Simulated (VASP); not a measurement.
# Ca3BiP (Pm-3m) in VASP: notebook

The runs below take Ca3BiP through single point, with PBEsol.

All numbers are computed with VASP 6.6.1; they aren't measurements. Logs are shortened: lines on timing, memory, paths and dates and some standing lists are left out, and cuts for length are marked.

**1. The cell of the first run**

Symmetry: Pm-3m, No. 221, cubic system. Conventional cell: a = 5.465 Å, b = 5.465 Å, c = 5.465 Å, α = 90.00°, β = 90.00°, γ = 90.00°. Ca (site symmetry 4/mmm) has 2 P at 2.73 Å within 3.6 Å. Within 5.1 Å of Bi (site symmetry m-3m) lie 12 Ca at 3.86 Å and 8 P at 4.73 Å. P (site symmetry m-3m) has 6 Ca at 2.73 Å within 3.6 Å.

**2. Single point, PBEsol**

The input, INCAR:

```
PREC = Accurate
ENCUT = 520
EDIFF = 1E-6
ISMEAR = -1
SIGMA = 0.15
LREAL = False
LASPH = True
NELM = 100
ALGO = Normal
ISIF = 2
LWAVE = False
LCHARG = False
GGA = PS
NBANDS = 33
```

The input, KPOINTS:

```
regular mesh
0
Gamma
  4 4 4
```

The input, POSCAR:

```
Ca3BiP
1.0
    5.4652034727      0.0000000000      0.0000000000
    0.0000000000      5.4652034727      0.0000000000
    0.0000000000      0.0000000000      5.4652034727
Ca Bi P
3 1 1
Direct
    0.0000000000      0.5000000000      0.5000000000
    0.5000000000      0.0000000000      0.5000000000
    0.5000000000      0.5000000000      0.0000000000
    0.0000000000      0.0000000000      0.0000000000
    0.5000000000      0.5000000000      0.5000000000
```

Potentials or basis: VASP PAW PBE potentials, release 64 (Ca_sv, Bi_d, P).

On the command line:

```
cat potpaw_PBE.64/Ca_sv/POTCAR potpaw_PBE.64/Bi_d/POTCAR potpaw_PBE.64/P/POTCAR > POTCAR
mpirun -np 1 vasp_std > vasp.out
```

OUTCAR:

```text
PREC = Accurate
   ENCUT = 520
   EDIFF = 1E-6
   ISMEAR = -1
   LREAL = False
   LASPH = True
   NELM = 100
   ISIF = 2
   GGA = PS

 ion  position               nearest neighbor table
   1  0.000  0.500  0.500-   5 2.73   5 2.73
   2  0.500  0.000  0.500-   5 2.73   5 2.73
   3  0.500  0.500  0.000-   5 2.73   5 2.73
   4  0.000  0.000  0.000-
   5  0.500  0.500  0.500-   1 2.73   2 2.73   3 2.73   3 2.73   2 2.73   1 2.73

  LATTYP: Found a simple cubic cell.
 ALAT       =     5.4652034727

  Lattice vectors:

 A1 = (   5.4652034727,   0.0000000000,   0.0000000000)
 A2 = (   0.0000000000,   5.4652034727,   0.0000000000)
 A3 = (   0.0000000000,   0.0000000000,   5.4652034727)

Analysis of symmetry for initial positions (statically):
=====================================================================
 Subroutine PRICEL returns:
 Original cell was already a primitive cell.

 Routine SETGRP: Setting up the symmetry group for a
 simple cubic supercell.

 Subroutine GETGRP returns: Found 48 space group operations
 (whereof 48 operations were pure point group operations)
 out of a pool of 48 trial point group operations.

The static configuration has the point symmetry O_h .

Analysis of symmetry for dynamics (positions and initial velocities):
=====================================================================
 Subroutine PRICEL returns:
 Original cell was already a primitive cell.

 Routine SETGRP: Setting up the symmetry group for a
 simple cubic supercell.

 Subroutine GETGRP returns: Found 48 space group operations
 (whereof 48 operations were pure point group operations)
 out of a pool of 48 trial point group operations.

The dynamic configuration has the point symmetry O_h .

 Subroutine INISYM returns: Found 48 space group operations
 (whereof 48 operations are pure point group operations),
 and found     1 'primitive' translations

----------------------------------------------------------------------------------------

                                     Primitive cell

  volume of cell :     163.2372

  direct lattice vectors                    reciprocal lattice vectors
     5.465203473  0.000000000  0.000000000     0.182975804  0.000000000  0.000000000
     0.000000000  5.465203473  0.000000000     0.000000000  0.182975804  0.000000000
     0.000000000  0.000000000  5.465203473     0.000000000  0.000000000  0.182975804

  length of vectors
     5.465203473  5.465203473  5.465203473     0.182975804  0.182975804  0.182975804

  position of ions in fractional coordinates (direct lattice)
     0.000000000  0.500000000  0.500000000
     0.500000000  0.000000000  0.500000000
     0.500000000  0.500000000  0.000000000
     0.000000000  0.000000000  0.000000000
     0.500000000  0.500000000  0.500000000

  ion indices of the primitive-cell ions
   primitive index   ion index
                 1           1
                 2           2
                 3           3
                 4           4
                 5           5

----------------------------------------------------------------------------------------

 KPOINTS: regular mesh

Automatic generation of k-mesh.
 Grid dimensions read from file:
 generate k-points for:    4    4    4

 Generating k-lattice:

  Cartesian coordinates                     Fractional coordinates (reciprocal lattice)
     0.045743951  0.000000000  0.000000000     0.250000000  0.000000000  0.000000000
     0.000000000  0.045743951  0.000000000     0.000000000  0.250000000  0.000000000
     0.000000000  0.000000000  0.045743951     0.000000000  0.000000000  0.250000000

  Length of vectors
     0.045743951  0.045743951  0.045743951

  Shift w.r.t. Gamma in fractional coordinates (k-lattice)
     0.000000000  0.000000000  0.000000000

 Subroutine IBZKPT returns following result:
 ===========================================

 Found     10 irreducible k-points:

 Following reciprocal coordinates:
            Coordinates               Weight
  0.000000  0.000000  0.000000      1.000000
  0.250000  0.000000  0.000000      6.000000
  0.500000  0.000000  0.000000      3.000000
  0.250000  0.250000  0.000000     12.000000
  0.500000  0.250000  0.000000     12.000000
  0.500000  0.500000  0.000000      3.000000
  0.250000  0.250000  0.250000      8.000000
  0.500000  0.250000  0.250000     12.000000
  0.500000  0.500000  0.250000      6.000000
  0.500000  0.500000  0.500000      1.000000
   k-points           NKPTS =     10   k-points in BZ     NKDIM =     10   number of bands    NBANDS=     33
   number of dos      NEDOS =    301   number of ions     NIONS =      5
   total plane-waves  NPLWV =  74088
   dimension x,y,z NGX =    42 NGY =   42 NGZ =   42
   dimension x,y,z NGXF=    84 NGYF=   84 NGZF=   84
   ions per type =               3   1   1
   NGX,Y,Z   is equivalent  to a cutoff of  12.78, 12.78, 12.78 a.u.
   NGXF,Y,Z  is equivalent  to a cutoff of  25.55, 25.55, 25.55 a.u.
 SYSTEM =  unknown system
   PREC   = accura    normal or accurate (medium, high low for compatibility)
   ISTART =      0    job   : 0-new  1-cont  2-samecut
   ICHARG =      2    charge: 1-file 2-atom 10-const
   ISPIN  =      1    spin polarized calculation?
   LNONCOLLINEAR =      F non collinear calculations
   LSORBIT =      F    spin-orbit coupling
   LASPH  =      T    aspherical Exc in radial PAW
   ENCUT  =  520.0 eV  38.22 Ry    6.18 a.u.  10.16 10.16 10.16*2*pi/ulx,y,z
   NELM   =    100;   NELMIN=  2; NELMDL= -5     # of ELM steps
   EDIFF  = 0.1E-05   stopping-criterion for ELM
   LREAL  =      F    real-space projection
   EDIFFG = 0.1E-04   stopping-criterion for IOM
   NSW    =      0    number of steps for IOM
   IBRION =     -1    ionic relax: 0-MD 1-quasi-New 2-CG
   NFREE  =      0    steps in history (QN), initial steepest desc. (CG)
   ISIF   =      2    stress and relaxation
   ISYM   =      2    0-nonsym 1-usesym 2-fastsym
   POTIM  = 0.5000    time-step for ionic-motion
   TEBEG  =    0.0;   TEEND  =   0.0 temperature during run
   PSTRESS=    0.0 pullay stress
   NELECT =      50.0000    total number of electrons
   NUPDOWN=      -1.0000    fix difference up-down
   EMIN   =  10.00;   EMAX   =-10.00  energy-range for DOS
   EFERMI =   0.00;   METHOD = LEGACY
   ISMEAR =    -1;   SIGMA  =   0.15  broadening in eV -4-tet -1-fermi 0-gaus
   EFERMI_NEDOS =   21; number of points for ismear=-14 and -15
   IALGO  =     38    algorithm
   IMIX   =      4    mixing-type and parameters
     AMIX     =   0.40;   BMIX     =  1.00
     AMIX_MAG =   1.60;   BMIX_MAG =  1.00
  volume/ion in A,a.u.               =      32.65       220.32
  Fermi-wavevector in a.u.,A,eV,Ry     =   1.103550  2.085406 16.569468  1.217822
  Thomas-Fermi vector in A             =   2.240009
   LORBIT       =      0    0 simple, 1 ext, 2 COOP (PROOUT), +10 PAW based schemes
   GGA     = PS    functional components
   LHFCALC =     F    Hartree Fock is set to
   AEXX    =    0.0000 exact exchange contribution
   IVDW    =     0    specifies the selected vdW correction
   LEPSILON=     F    determine dielectric tensor
   LRPA    =     F    only Hartree local field effects (RPA)
 non-spin polarized calculation
  energy-cutoff  :      520.00
  volume of cell :      163.24
 maximum number of plane-waves:      4436
 NGX is ok and might be reduce to    42
   NGX = 21   NGY = 21   NGZ = 21

 number of electron      50.0000005 magnetization

 Free energy of the ion-electron system (eV)
  ---------------------------------------------------
  ext. energy  EPLUGINS =         0.00000000
  ---------------------------------------------------
  free energy    TOTEN  =       -21.32814503 eV

  energy without entropy =      -21.30385452  energy(sigma->0) =      -21.31599978

 E-fermi :   3.4599     XC(G=0):  -8.6745

 val. band max:        3.3225779644   @ k =   0.0000   0.0000   0.0000
 cond. band min:       3.8932184467   @ k =   0.0000   0.0000   0.0000
 fundamental gap:      0.5706404823
 Fermi energy:         3.4599016213

 k-point     1 :       0.0000    0.0000    0.0000
  band No.  band energies     occupation
      1     -37.8207      2.00000
      2     -37.8023      2.00000
      3     -37.8023      2.00000
      4     -18.9847      2.00000
      5     -18.9847      2.00000
      6     -18.9847      2.00000
[... 25 lines left out ...]
     32       6.7057      0.00000
     33       6.7070      0.00000

 k-point     2 :       0.2500    0.0000    0.0000
  band No.  band energies     occupation
      1     -37.8184      2.00000
      2     -37.8046      2.00000
      3     -37.8023      2.00000
      4     -18.9768      2.00000
      5     -18.9768      2.00000
      6     -18.9737      2.00000
[... 25 lines left out ...]
     32       6.4538      0.00000
     33       6.7258      0.00000

 k-point     3 :       0.5000    0.0000    0.0000
  band No.  band energies     occupation
      1     -37.8146      2.00000
      2     -37.8083      2.00000
      3     -37.8023      2.00000
      4     -18.9662      2.00000
      5     -18.9662      2.00000
      6     -18.9584      2.00000
[... 25 lines left out ...]
     32       6.1681      0.00000
     33       6.4648      0.00000

 k-point     4 :       0.2500    0.2500    0.0000
  band No.  band energies     occupation
      1     -37.8163      2.00000
      2     -37.8053      2.00000
      3     -37.8036      2.00000
      4     -18.9848      2.00000
      5     -18.9690      2.00000
      6     -18.9585      2.00000
[... 169 lines left out ...]
     32       6.5291      0.00000
     33       6.5346      0.00000

 k-point     9 :       0.5000    0.5000    0.2500
  band No.  band energies     occupation
      1     -37.8084      2.00000
      2     -37.8083      2.00000
      3     -37.8083      2.00000
      4     -18.9957      2.00000
      5     -18.9836      2.00000
      6     -18.9814      2.00000
[... 25 lines left out ...]
     32       6.2679      0.00000
     33       6.8119      0.00000

 k-point    10 :       0.5000    0.5000    0.5000
  band No.  band energies     occupation
      1     -37.8083      2.00000
      2     -37.8083      2.00000
      3     -37.8083      2.00000
      4     -19.0123      2.00000
      5     -18.9949      2.00000
      6     -18.9949      2.00000
[... 25 lines left out ...]
     32       6.0697      0.00000
     33       7.1124      0.00000

------------------------ aborting loop because EDIFF is reached ----------------------------------------

  FORCE on cell =-STRESS in cart. coord.  units (eV):
  Direction    XX          YY          ZZ          XY          YZ          ZX
  --------------------------------------------------------------------------------------
  -------------------------------------------------------------------------------------
  Total       -2.1388201     -2.1388201     -2.1388201     -0.0000000      0.0000000     -0.0000000
  in kB      -20.9925806    -20.9925806    -20.9925806     -0.0000000      0.0000000     -0.0000000
  external PRESSURE =     -20.9925806 kB  Pullay stress =       0.0000000 kB

 VOLUME and BASIS-vectors are now :
 -----------------------------------------------------------------------------
  energy-cutoff  :      520.00
  volume of cell :      163.24
      direct lattice vectors                 reciprocal lattice vectors
     5.465203473  0.000000000  0.000000000     0.182975804  0.000000000  0.000000000
     0.000000000  5.465203473  0.000000000     0.000000000  0.182975804  0.000000000
     0.000000000  0.000000000  5.465203473     0.000000000  0.000000000  0.182975804

 POSITION                                       TOTAL-FORCE (eV/Angst)
 -----------------------------------------------------------------------------------
      0.00000      2.73260      2.73260         0.000000      0.000000      0.000000
      2.73260      0.00000      2.73260         0.000000      0.000000      0.000000
      2.73260      2.73260      0.00000         0.000000      0.000000      0.000000
      0.00000      0.00000      0.00000         0.000000      0.000000      0.000000
      2.73260      2.73260      2.73260         0.000000      0.000000      0.000000
 -----------------------------------------------------------------------------------
    total drift:                                0.000000     -0.000000     -0.000000

  FREE ENERGIE OF THE ION-ELECTRON SYSTEM (eV)
  ---------------------------------------------------
  free  energy   TOTEN  =       -21.3281450278 eV

  energy  without entropy=      -21.3038545223  energy(sigma->0) =      -21.31599978
```

Wall time 40 s (1 thread of Intel Xeon Platinum 8488C (Sapphire Rapids), shared host); peak memory 0.27 GiB.

Results:

```yaml
Free_energy: -21.3281 eV
Pressure: -2.1 GPa
Band_gap_on_the_k_mesh: zero (filled and empty bands touch)
```

Caveat: the PAW data sets were made with another functional, which shifts forces and pressure a little; spin-orbit coupling is left out, which moves the levels of the heavy elements.

**3. Single point, PBEsol**

This run uses another cell than the first one, of 33.50 Å³/atom.

The input, INCAR:

```
ALGO     = Normal         # electronic algorithm
EDIFF    = 1E-6           # SCF threshold, eV
ENCUT    = 520            # plane-wave cutoff, eV
GGA      = PS             # functional
ISIF     = 2              # what is computed and relaxed
ISMEAR   = -1             # smearing method
LASPH    = T              # aspherical terms in the spheres
LCHARG   = F              # write CHGCAR
LREAL    = F              # projectors in reciprocal space
LWAVE    = F              # write WAVECAR
NBANDS   = 33             # bands
NELM     = 80             # most SCF steps
PREC     = Accurate       # precision mode
SIGMA    = 0.15           # smearing width, eV
```

The input, KPOINTS:

```
k-points
0
Gamma
  4 4 4
```

Edit POSCAR of step 2 so:

```diff
@@ -2,5 +2,5 @@
 1.0
-    5.4652034727      0.0000000000      0.0000000000
-    0.0000000000      5.4652034727      0.0000000000
-    0.0000000000      0.0000000000      5.4652034727
+    5.5121173852      0.0000000000      0.0000000000
+    0.0000000000      5.5121173852      0.0000000000
+    0.0000000000      0.0000000000      5.5121173852
 Ca Bi P
```

Potentials or basis: VASP PAW PBE potentials, release 64 (Ca_sv, Bi_d, P).

On the command line:

```
cat potpaw_PBE.64/Ca_sv/POTCAR potpaw_PBE.64/Bi_d/POTCAR potpaw_PBE.64/P/POTCAR > POTCAR
mpirun -np 1 vasp_std > vasp.out
```

OUTCAR:

```text
EDIFF = 1E-6
   ENCUT = 520
   GGA = PS
   ISIF = 2
   ISMEAR = -1
   LASPH = T
   LREAL = F
   NELM = 80
   PREC = Accurate

 ion  position               nearest neighbor table
   1  0.000  0.500  0.500-   5 2.76   5 2.76
   2  0.500  0.000  0.500-   5 2.76   5 2.76
   3  0.500  0.500  0.000-   5 2.76   5 2.76
   4  0.000  0.000  0.000-
   5  0.500  0.500  0.500-   1 2.76   2 2.76   3 2.76   3 2.76   2 2.76   1 2.76

  LATTYP: Found a simple cubic cell.
 ALAT       =     5.5121173852

  Lattice vectors:

 A1 = (   5.5121173852,   0.0000000000,   0.0000000000)
 A2 = (   0.0000000000,   5.5121173852,   0.0000000000)
 A3 = (   0.0000000000,   0.0000000000,   5.5121173852)

Analysis of symmetry for initial positions (statically):
=====================================================================
 Subroutine PRICEL returns:
 Original cell was already a primitive cell.

 Routine SETGRP: Setting up the symmetry group for a
 simple cubic supercell.

[... 154 lines left out ...]

  energy without entropy =      -21.23840427  energy(sigma->0) =      -21.25097268

 E-fermi :   3.2955     XC(G=0):  -8.5772

 val. band max:        3.1592512262   @ k =   0.0000   0.0000   0.0000
 cond. band min:       3.7534048563   @ k =   0.0000   0.0000   0.0000
 fundamental gap:      0.5941536301
 Fermi energy:         3.2954875291

 k-point     1 :       0.0000    0.0000    0.0000
  band No.  band energies     occupation
      1     -38.0506      2.00000
      2     -38.0344      2.00000
      3     -38.0344      2.00000
      4     -19.2050      2.00000
      5     -19.2050      2.00000
      6     -19.2050      2.00000
[... 349 lines left out ...]
     32       5.8833      0.00000
     33       6.8929      0.00000

------------------------ aborting loop because EDIFF is reached ----------------------------------------

  FORCE on cell =-STRESS in cart. coord.  units (eV):
  Direction    XX          YY          ZZ          XY          YZ          ZX
  --------------------------------------------------------------------------------------
  -------------------------------------------------------------------------------------
  Total       -2.9847537     -2.9847537     -2.9847537     -0.0000000     -0.0000000     -0.0000000
  in kB      -28.5537862    -28.5537862    -28.5537862     -0.0000000     -0.0000000     -0.0000000
  external PRESSURE =     -28.5537862 kB  Pullay stress =       0.0000000 kB

 VOLUME and BASIS-vectors are now :
 -----------------------------------------------------------------------------
  energy-cutoff  :      520.00
  volume of cell :      167.48
      direct lattice vectors                 reciprocal lattice vectors
     5.512117385  0.000000000  0.000000000     0.181418488  0.000000000  0.000000000
     0.000000000  5.512117385  0.000000000     0.000000000  0.181418488  0.000000000
     0.000000000  0.000000000  5.512117385     0.000000000  0.000000000  0.181418488

 POSITION                                       TOTAL-FORCE (eV/Angst)
 -----------------------------------------------------------------------------------
      0.00000      2.75606      2.75606         0.000000      0.000000      0.000000
      2.75606      0.00000      2.75606         0.000000      0.000000      0.000000
      2.75606      2.75606      0.00000         0.000000      0.000000      0.000000
      0.00000      0.00000      0.00000         0.000000      0.000000      0.000000
      2.75606      2.75606      2.75606         0.000000      0.000000      0.000000
 -----------------------------------------------------------------------------------
    total drift:                                0.000000     -0.000000     -0.000000

  FREE ENERGIE OF THE ION-ELECTRON SYSTEM (eV)
  ---------------------------------------------------
  free  energy   TOTEN  =       -21.2635410836 eV

  energy  without entropy=      -21.2384042713  energy(sigma->0) =      -21.25097268
```

stdout:

```text
POSCAR found type information on POSCAR CaBiP
 POSCAR found :  3 types and       5 ions
 scaLAPACK will be used
 -----------------------------------------------------------------------------
|                                                                             |
|                                                                             |
|     You enforced a specific xc type in the INCAR file but a different       |
|     I HOPE YOU KNOW WHAT YOU ARE DOING!                                     |
|                                                                             |
 -----------------------------------------------------------------------------

 LDA part: xc-table for (Slater+PW92), standard interpolation
 POSCAR, INCAR and KPOINTS ok, starting setup
 FFT: planning ... GRIDC
 FFT: planning ... GRID_SOFT
 FFT: planning ... GRID
 WAVECAR not read
 entering main loop
```

It took 41 s on 1 thread of Intel Xeon Platinum 8488C (Sapphire Rapids), shared host; peak memory 0.27 GiB.

Results:

```yaml
Free_energy: -21.2635 eV
Pressure: -2.9 GPa
Band_gap_on_the_k_mesh: zero (filled and empty bands touch)
```

Levels at points of the mesh, in eV from the Fermi level:
```tsv
k point	band 23	band 24	band 25	band 26	band 27	band 28
(0.00, 0.00, 0.00)	-0.21	-0.14	-0.14	-0.14	0.46	0.46
(0.50, 0.00, 0.00)	-1.92	-1.04	-1.04	1.10	1.15	1.30
(0.50, 0.50, 0.00)	-1.36	-1.36	-0.97	1.45	1.45	1.53
(0.50, 0.50, 0.50)	-1.76	-1.76	-1.76	1.70	1.70	1.70
```

Caveat: the PAW data sets were made with another functional, which shifts forces and pressure a little; spin-orbit coupling is left out, which moves the levels of the heavy elements.

[end of part 1 of 2]

The gap in the log of VASP goes by the Fermi energy; the results here count the filled bands.